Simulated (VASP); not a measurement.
# CaPb (P4/mmm) in VASP: notebook

CaPb is run at these levels: PBEsol; tasks: single point, relaxation of cell and atoms.

Everything below comes from runs of VASP 6.6.1. Logs are shortened: lines on timing, memory, paths and dates and some standing lists are left out, and cuts for length are marked.

## Step 1: The cell of the first run

The structure is tetragonal, space group P4/mmm (No. 123). The conventional cell has a = 3.541 Å, b = 3.541 Å, c = 4.567 Å, α = 90.00°, β = 90.00°, γ = 90.00°. Within 4.6 Å of Ca (site symmetry 4/mmm) lie 8 Pb at 3.39 Å and 6 Ca at 3.54 to 4.57 Å. Within 4.6 Å of Pb (site symmetry 4/mmm) lie 8 Ca at 3.39 Å and 6 Pb at 3.54 to 4.57 Å.

## Step 2: Single point, PBEsol

Contents of INCAR:

```
SYSTEM = CaPb
PREC = Accurate
ENCUT = 520
EDIFF = 1E-7
ISMEAR = -1
SIGMA = 0.15
LREAL = .False.
LASPH = .True.
NELM = 100
ALGO = Normal
ISIF = 2
LWAVE = .False.
LCHARG = .False.
GGA = PS
NBANDS = 19
```

Contents of KPOINTS:

```
Automatic mesh
0
Gamma
  12 12 10
  0 0 0
```

Contents of POSCAR:

```
CaPb
1.0
    3.5413894659      0.0000000000      0.0000000000
    0.0000000000      3.5413894659      0.0000000000
    0.0000000000      0.0000000000      4.5665982878
Ca Pb
1 1
Direct
    0.0000000000      0.0000000000      0.0000000000
    0.5000000000      0.5000000000      0.5000000000
```

Potentials or basis: VASP PAW PBE potentials, release 64 (Ca_sv, Pb_d).

Started as:

```sh
> cat potpaw_PBE.64/Ca_sv/POTCAR potpaw_PBE.64/Pb_d/POTCAR > POTCAR
> mpirun -np 1 vasp_std > vasp.out
```

OUTCAR:

```text
SYSTEM = CaPb
   PREC = Accurate
   ENCUT = 520
   EDIFF = 1E-7
   ISMEAR = -1
   LREAL = .False.
   LASPH = .True.
   NELM = 100
   ISIF = 2
   GGA = PS

 ion  position               nearest neighbor table
   1  0.000  0.000  0.000-   2 3.39   2 3.39   2 3.39   2 3.39   2 3.39   2 3.39   2 3.39   2 3.39

   2  0.500  0.500  0.500-   1 3.39   1 3.39   1 3.39   1 3.39   1 3.39   1 3.39   1 3.39   1 3.39

  LATTYP: Found a simple tetragonal cell.
 ALAT       =     3.5413894659
 C/A-ratio  =     1.2894933844

  Lattice vectors:

 A1 = (   3.5413894659,   0.0000000000,   0.0000000000)
 A2 = (   0.0000000000,   3.5413894659,   0.0000000000)
 A3 = (   0.0000000000,   0.0000000000,   4.5665982878)

Analysis of symmetry for initial positions (statically):
=====================================================================
 Subroutine PRICEL returns:
 Original cell was already a primitive cell.

 Routine SETGRP: Setting up the symmetry group for a
 simple tetragonal supercell.

 Subroutine GETGRP returns: Found 16 space group operations
 (whereof 16 operations were pure point group operations)
 out of a pool of 16 trial point group operations.

The static configuration has the point symmetry D_4h.

Analysis of symmetry for dynamics (positions and initial velocities):
=====================================================================
 Subroutine PRICEL returns:
 Original cell was already a primitive cell.

 Routine SETGRP: Setting up the symmetry group for a
 simple tetragonal supercell.

 Subroutine GETGRP returns: Found 16 space group operations
 (whereof 16 operations were pure point group operations)
 out of a pool of 16 trial point group operations.

The dynamic configuration has the point symmetry D_4h.

 Subroutine INISYM returns: Found 16 space group operations
 (whereof 16 operations are pure point group operations),
 and found     1 'primitive' translations

----------------------------------------------------------------------------------------

                                     Primitive cell

  volume of cell :      57.2717

  direct lattice vectors                    reciprocal lattice vectors
     3.541389466  0.000000000  0.000000000     0.282375042  0.000000000  0.000000000
[... 80 lines left out ...]
   ISPIN  =      1    spin polarized calculation?
   LNONCOLLINEAR =      F non collinear calculations
   LSORBIT =      F    spin-orbit coupling
   LASPH  =      T    aspherical Exc in radial PAW
   ENCUT  =  520.0 eV  38.22 Ry    6.18 a.u.   6.58  6.58  8.49*2*pi/ulx,y,z
   NELM   =    100;   NELMIN=  2; NELMDL= -5     # of ELM steps
   EDIFF  = 0.1E-06   stopping-criterion for ELM
   LREAL  =      F    real-space projection
   EDIFFG = 0.1E-05   stopping-criterion for IOM
   NSW    =      0    number of steps for IOM
   IBRION =     -1    ionic relax: 0-MD 1-quasi-New 2-CG
   NFREE  =      0    steps in history (QN), initial steepest desc. (CG)
   ISIF   =      2    stress and relaxation
   ISYM   =      2    0-nonsym 1-usesym 2-fastsym
   POTIM  = 0.5000    time-step for ionic-motion
   TEBEG  =    0.0;   TEEND  =   0.0 temperature during run
   PSTRESS=    0.0 pullay stress
   NELECT =      24.0000    total number of electrons
   NUPDOWN=      -1.0000    fix difference up-down
   EMIN   =  10.00;   EMAX   =-10.00  energy-range for DOS
   EFERMI =   0.00;   METHOD = LEGACY
   ISMEAR =    -1;   SIGMA  =   0.15  broadening in eV -4-tet -1-fermi 0-gaus
   EFERMI_NEDOS =   21; number of points for ismear=-14 and -15
   IALGO  =     38    algorithm
   IMIX   =      4    mixing-type and parameters
     AMIX     =   0.40;   BMIX     =  1.00
     AMIX_MAG =   1.60;   BMIX_MAG =  1.00
  volume/ion in A,a.u.               =      28.64       193.24
  Fermi-wavevector in a.u.,A,eV,Ry     =   1.225082  2.315069 20.419978  1.500826
  Thomas-Fermi vector in A             =   2.360133
   LORBIT       =      0    0 simple, 1 ext, 2 COOP (PROOUT), +10 PAW based schemes
   GGA     = PS    functional components
   LHFCALC =     F    Hartree Fock is set to
   AEXX    =    0.0000 exact exchange contribution
   IVDW    =     0    specifies the selected vdW correction
   LEPSILON=     F    determine dielectric tensor
   LRPA    =     F    only Hartree local field effects (RPA)
 non-spin polarized calculation
  energy-cutoff  :      520.00
  volume of cell :       57.27
 maximum number of plane-waves:      1568
 NGX is ok and might be reduce to    28
   NGX = 13   NGY = 13   NGZ = 17

 number of electron      24.0000001 magnetization

 Free energy of the ion-electron system (eV)
  ---------------------------------------------------
  ext. energy  EPLUGINS =         0.00000000
  ---------------------------------------------------
  free energy    TOTEN  =        -7.30359747 eV

  energy without entropy =       -7.24609119  energy(sigma->0) =       -7.27484433

 E-fermi :   5.5761     XC(G=0):  -9.8502

 val. band max:        5.5750150483   @ k =   0.3333   0.2500   0.0000
 cond. band min:       5.5779999202   @ k =   0.5000   0.3333   0.2000
 fundamental gap:      0.0029848719
 Fermi energy:         5.5760627913

 k-point     1 :       0.0000    0.0000    0.0000
  band No.  band energies     occupation
      1     -35.6823      2.00000
      2     -16.7665      2.00000
      3     -16.7088      2.00000
      4     -16.7088      2.00000
      5     -11.1273      2.00000
      6     -10.9557      2.00000
[... 505 lines left out ...]
      6     -10.9544      2.00000
[... 11 lines left out ...]
     18      10.0933      0.00000
     19      11.2048      0.00000

 [... further k-points ...]

------------------------ aborting loop because EDIFF is reached ----------------------------------------

  FORCE on cell =-STRESS in cart. coord.  units (eV):
  Direction    XX          YY          ZZ          XY          YZ          ZX
  --------------------------------------------------------------------------------------
  -------------------------------------------------------------------------------------
  Total        0.0031195      0.0031195      0.0096450      0.0000000     -0.0000000      0.0000000
  in kB        0.0872685      0.0872685      0.2698190      0.0000000     -0.0000000      0.0000000
  external PRESSURE =       0.1481187 kB  Pullay stress =       0.0000000 kB

 VOLUME and BASIS-vectors are now :
 -----------------------------------------------------------------------------
  energy-cutoff  :      520.00
  volume of cell :       57.27
      direct lattice vectors                 reciprocal lattice vectors
     3.541389466  0.000000000  0.000000000     0.282375042  0.000000000  0.000000000
     0.000000000  3.541389466  0.000000000     0.000000000  0.282375042  0.000000000
     0.000000000  0.000000000  4.566598288     0.000000000  0.000000000  0.218981381

 POSITION                                       TOTAL-FORCE (eV/Angst)
 -----------------------------------------------------------------------------------
      0.00000      0.00000      0.00000         0.000000      0.000000      0.000000
      1.77069      1.77069      2.28330         0.000000      0.000000      0.000000
 -----------------------------------------------------------------------------------
    total drift:                                0.000000      0.000000      0.000000

  FREE ENERGIE OF THE ION-ELECTRON SYSTEM (eV)
  ---------------------------------------------------
  free  energy   TOTEN  =        -7.3035974721 eV

  energy  without entropy=       -7.2460911940  energy(sigma->0) =       -7.27484433
```

OSZICAR:

```text
N       E                     dE             d eps       ncg     rms          rms(c)
DAV:   1     0.230059778726E+03    0.23006E+03   -0.12244E+04  6384   0.140E+03
DAV:   2     0.436482501741E+01   -0.22569E+03   -0.22075E+03  6483   0.366E+02
DAV:   3    -0.688695260221E+01   -0.11252E+02   -0.11130E+02  8541   0.959E+01
DAV:   4    -0.736560743112E+01   -0.47865E+00   -0.47675E+00 10478   0.167E+01
DAV:   5    -0.737660983519E+01   -0.11002E-01   -0.10987E-01  8156   0.194E+00    0.338E+00
DAV:   6    -0.732085770613E+01    0.55752E-01   -0.96929E-02  8892   0.386E+00    0.199E+00
DAV:   7    -0.730463124150E+01    0.16226E-01   -0.48275E-02  8147   0.278E+00    0.302E-01
DAV:   8    -0.730350664581E+01    0.11246E-02   -0.66451E-03 10212   0.798E-01    0.624E-02
DAV:   9    -0.730359774652E+01   -0.91101E-04   -0.35871E-04  7765   0.166E-01    0.296E-02
DAV:  10    -0.730359718362E+01    0.56290E-06   -0.34223E-05  9284   0.481E-02    0.557E-03
DAV:  11    -0.730359727871E+01   -0.95086E-07   -0.26824E-06  8951   0.130E-02    0.256E-03
DAV:  12    -0.730359749738E+01   -0.21867E-06   -0.25965E-07  8310   0.531E-03    0.842E-04
DAV:  13    -0.730359747206E+01    0.25321E-07   -0.31819E-08  4190   0.166E-03
   1 F= -.73035975E+01 E0= -.72748443E+01  d E =-.575063E-01
```

stdout:

```text
POSCAR found type information on POSCAR CaPb
 POSCAR found :  2 types and       2 ions
 scaLAPACK will be used
 -----------------------------------------------------------------------------
|                                                                             |
|                                                                             |
|     You enforced a specific xc type in the INCAR file but a different       |
|     I HOPE YOU KNOW WHAT YOU ARE DOING!                                     |
|                                                                             |
 -----------------------------------------------------------------------------

 LDA part: xc-table for (Slater+PW92), standard interpolation
 POSCAR, INCAR and KPOINTS ok, starting setup
 FFT: planning ... GRIDC
 FFT: planning ... GRID_SOFT
 FFT: planning ... GRID
 WAVECAR not read
 entering main loop
```

Run time: 2 min. Hardware: 1 thread of Intel Xeon Platinum 8259CL at 2.50GHz (Skylake/Cascade Lake), shared host; peak memory 0.32 GiB.

What came out:

```
Free energy            : -7.3036 eV
Pressure               : 0.0 GPa
Band gap on the k mesh : zero (bands 12 and 13 overlap by 3.07 eV)
```

Levels at points of the mesh, in eV from the Fermi level:
```
           k point  band 9  band 10  band 11  band 12  band 13  band 14  band 15  band 16
(0.00, 0.00, 0.00)  -16.46   -10.10    -0.61     0.00     1.17     3.39     3.39     3.88
(0.50, 0.00, 0.00)  -16.38    -8.28    -3.98    -0.66     1.40     2.40     3.72     4.00
(0.50, 0.50, 0.00)  -16.33    -6.97    -1.83    -1.83     1.16     2.09     2.17     2.17
(0.00, 0.00, 0.50)  -16.45    -9.48    -4.26     1.24     2.01     2.01     2.87     4.53
(0.50, 0.00, 0.50)  -16.37    -8.18    -2.92    -1.85     0.22     3.26     3.60     3.72
(0.50, 0.50, 0.50)  -16.33    -6.46    -2.21    -2.21    -1.74     3.33     3.47     3.47
```

Caveat: the PAW data sets were made with another functional, which shifts forces and pressure a little; spin-orbit coupling is left out, which moves the levels of the heavy elements.

## Step 3: Relaxation of cell and atoms, PBEsol

This run uses another cell than the first one, of 30.34 Å³/atom.

Contents of INCAR:

```
SYSTEM = CaPb
ALGO = Normal
EDIFF = 1E-7
EDIFFG = -0.001
ENCUT = 600
GGA = PS
IBRION = 2
ISIF = 3
ISMEAR = -1
LASPH = .True.
LCHARG = .False.
LREAL = .False.
LWAVE = .False.
NELM = 100
NSW = 80
PREC = Accurate
SIGMA = 0.15
```

Contents of KPOINTS:

```
k-points
0
Gamma
  12 12 10
  0 0 0
```

Contents of POSCAR:

```
CaPb
1.0
    3.6215934290      0.0000000000      0.0000000000
    0.0000000000      3.6215934290      0.0000000000
    0.0000000000      0.0000000000      4.6265836717
Ca Pb
1 1
Direct
    0.0000000000      0.0000000000      0.0000000000
    0.5000000000      0.5000000000      0.5000000000
```

Potentials or basis: VASP PAW PBE potentials, release 64 (Ca_sv, Pb_d).

Started as:

```sh
> cat potpaw_PBE.64/Ca_sv/POTCAR potpaw_PBE.64/Pb_d/POTCAR > POTCAR
> mpirun -np 1 vasp_std > vasp.out
```

OUTCAR:

```text
SYSTEM = CaPb
   EDIFF = 1E-7
   EDIFFG = -0.001
   ENCUT = 600
   GGA = PS
   IBRION = 2
   ISIF = 3
   ISMEAR = -1
   LASPH = .True.
   LREAL = .False.
   NELM = 100
   NSW = 80
   PREC = Accurate

 ion  position               nearest neighbor table
   1  0.000  0.000  0.000-   2 3.45   2 3.45   2 3.45   2 3.45   2 3.45   2 3.45   2 3.45   2 3.45

   2  0.500  0.500  0.500-   1 3.45   1 3.45   1 3.45   1 3.45   1 3.45   1 3.45   1 3.45   1 3.45

  LATTYP: Found a simple tetragonal cell.
 ALAT       =     3.6215934290
 C/A-ratio  =     1.2774994660

  Lattice vectors:

 A1 = (   3.6215934290,   0.0000000000,   0.0000000000)
 A2 = (   0.0000000000,   3.6215934290,   0.0000000000)
 A3 = (   0.0000000000,   0.0000000000,   4.6265836717)

Analysis of symmetry for initial positions (statically):
=====================================================================
 Subroutine PRICEL returns:
 Original cell was already a primitive cell.

 Routine SETGRP: Setting up the symmetry group for a
 simple tetragonal supercell.

 Subroutine GETGRP returns: Found 16 space group operations
 (whereof 16 operations were pure point group operations)
 out of a pool of 16 trial point group operations.
[... 171 lines left out ...]
  -------------------------------------------------------------------------------------
  Total       -0.7076307     -0.7076307     -0.7081989      0.0000000      0.0000000      0.0000000
  in kB      -18.6834671    -18.6834671    -18.6984679      0.0000000      0.0000000      0.0000000
  external PRESSURE =     -18.6884673 kB  Pullay stress =       0.0000000 kB
[... 203 lines left out ...]
--------------------------------------- Ionic step        7  -------------------------------------------

 number of electron      24.0000000 magnetization

 Free energy of the ion-electron system (eV)
  ---------------------------------------------------
  ext. energy  EPLUGINS =         0.00000000
  ---------------------------------------------------
  free energy    TOTEN  =        -7.30425144 eV

  energy without entropy =       -7.24665094  energy(sigma->0) =       -7.27545119

 E-fermi :   5.5599     XC(G=0):  -9.8419

 val. band max:        5.5588602028   @ k =   0.3333   0.2500   0.0000
 cond. band min:       5.5600305900   @ k =   0.5000   0.3333   0.2000
 fundamental gap:      0.0011703872
 Fermi energy:         5.5599496556

 k-point     1 :       0.0000    0.0000    0.0000
  band No.  band energies     occupation
      1     -35.7026      2.00000
      2     -16.7865      2.00000
      3     -16.7295      2.00000
      4     -16.7295      2.00000
      5     -11.1410      2.00000
      6     -10.9699      2.00000
[... 433 lines left out ...]
      3     -16.8662      2.00000
      4     -16.7456      2.00000
      5     -11.0431      2.00000
      6     -10.9688      2.00000
[... 8 lines left out ...]
     15       7.9538      0.00000
     16       7.9948      0.00000

 [... further k-points ...]

------------------------ aborting loop because EDIFF is reached ----------------------------------------

  FORCE on cell =-STRESS in cart. coord.  units (eV):
  Direction    XX          YY          ZZ          XY          YZ          ZX
  --------------------------------------------------------------------------------------
  -------------------------------------------------------------------------------------
  Total        0.0014258      0.0014258     -0.0005024      0.0000000      0.0000000      0.0000000
  in kB        0.0398111      0.0398111     -0.0140291      0.0000000      0.0000000      0.0000000
  external PRESSURE =       0.0218644 kB  Pullay stress =       0.0000000 kB
[... 17 lines left out ...]
  FREE ENERGIE OF THE ION-ELECTRON SYSTEM (eV)
  ---------------------------------------------------
  free  energy   TOTEN  =        -7.3042514384 eV

  energy  without entropy=       -7.2466509418  energy(sigma->0) =       -7.27545119

 reached required accuracy - stopping structural energy minimisation
```

CONTCAR:

```text
CaPb
   1.00000000000000
     3.5433498855935954    0.0000000000000000    0.0000000000000000
    -0.0000000000000000    3.5433498855935954   -0.0000000000000000
     0.0000000000000000    0.0000000000000000    4.5702213458642120
  Ca              Pb
     1     1
Direct
     0.0000000000000000    0.0000000000000000    0.0000000000000000
     0.5000000000000000    0.5000000000000000    0.5000000000000000

  0.00000000E+00  0.00000000E+00  0.00000000E+00
  0.00000000E+00  0.00000000E+00  0.00000000E+00
```

It took 10 min on 1 thread of Intel Xeon Platinum 8259CL at 2.50GHz (Skylake/Cascade Lake), shared host; peak memory 0.36 GiB.

Results:

```
Free energy                           : -7.3043 eV
Relaxed volume                        : 28.69 Å³/atom
Relaxed cell                          : a = 3.543 Å, b = 3.543 Å, c = 4.570 Å, α = 90.00°, β = 90.00°, γ = 90.00°
Space group after relaxing (to 0.1 Å) : P4/mmm (No. 123)
Energy gained by relaxing             : 10.1 meV/atom
Ionic steps                           : 7
Pressure after relaxing               : 0.0 GPa
Band gap on the k mesh                : zero (bands 12 and 13 overlap by 3.06 eV)
```

The path:
```
step  energy change (eV)  largest force (eV/Å)  pressure (GPa)  volume (Å³)
   1              0.0000                0.0000           -1.87        60.68
   2             -0.0197                0.0000           -0.12        57.63
   3             -0.0198                0.0000            0.00        57.45
   4             -0.0201                0.0000            0.00        57.43
   5             -0.0202                0.0000            0.00        57.39
   6             -0.0202                0.0000            0.00        57.38
   7             -0.0202                0.0000            0.00        57.38
```

Final structure:
```
Ca Pb
1.0
     3.54335    0.00000    0.00000
     0.00000    3.54335    0.00000
     0.00000    0.00000    4.57022
Ca Pb
1 1
Direct
  0.00000 0.00000 0.00000
  0.50000 0.50000 0.50000
```

Caveat: the PAW data sets were made with another functional, which shifts forces and pressure a little; spin-orbit coupling is left out, which moves the levels of the heavy elements.
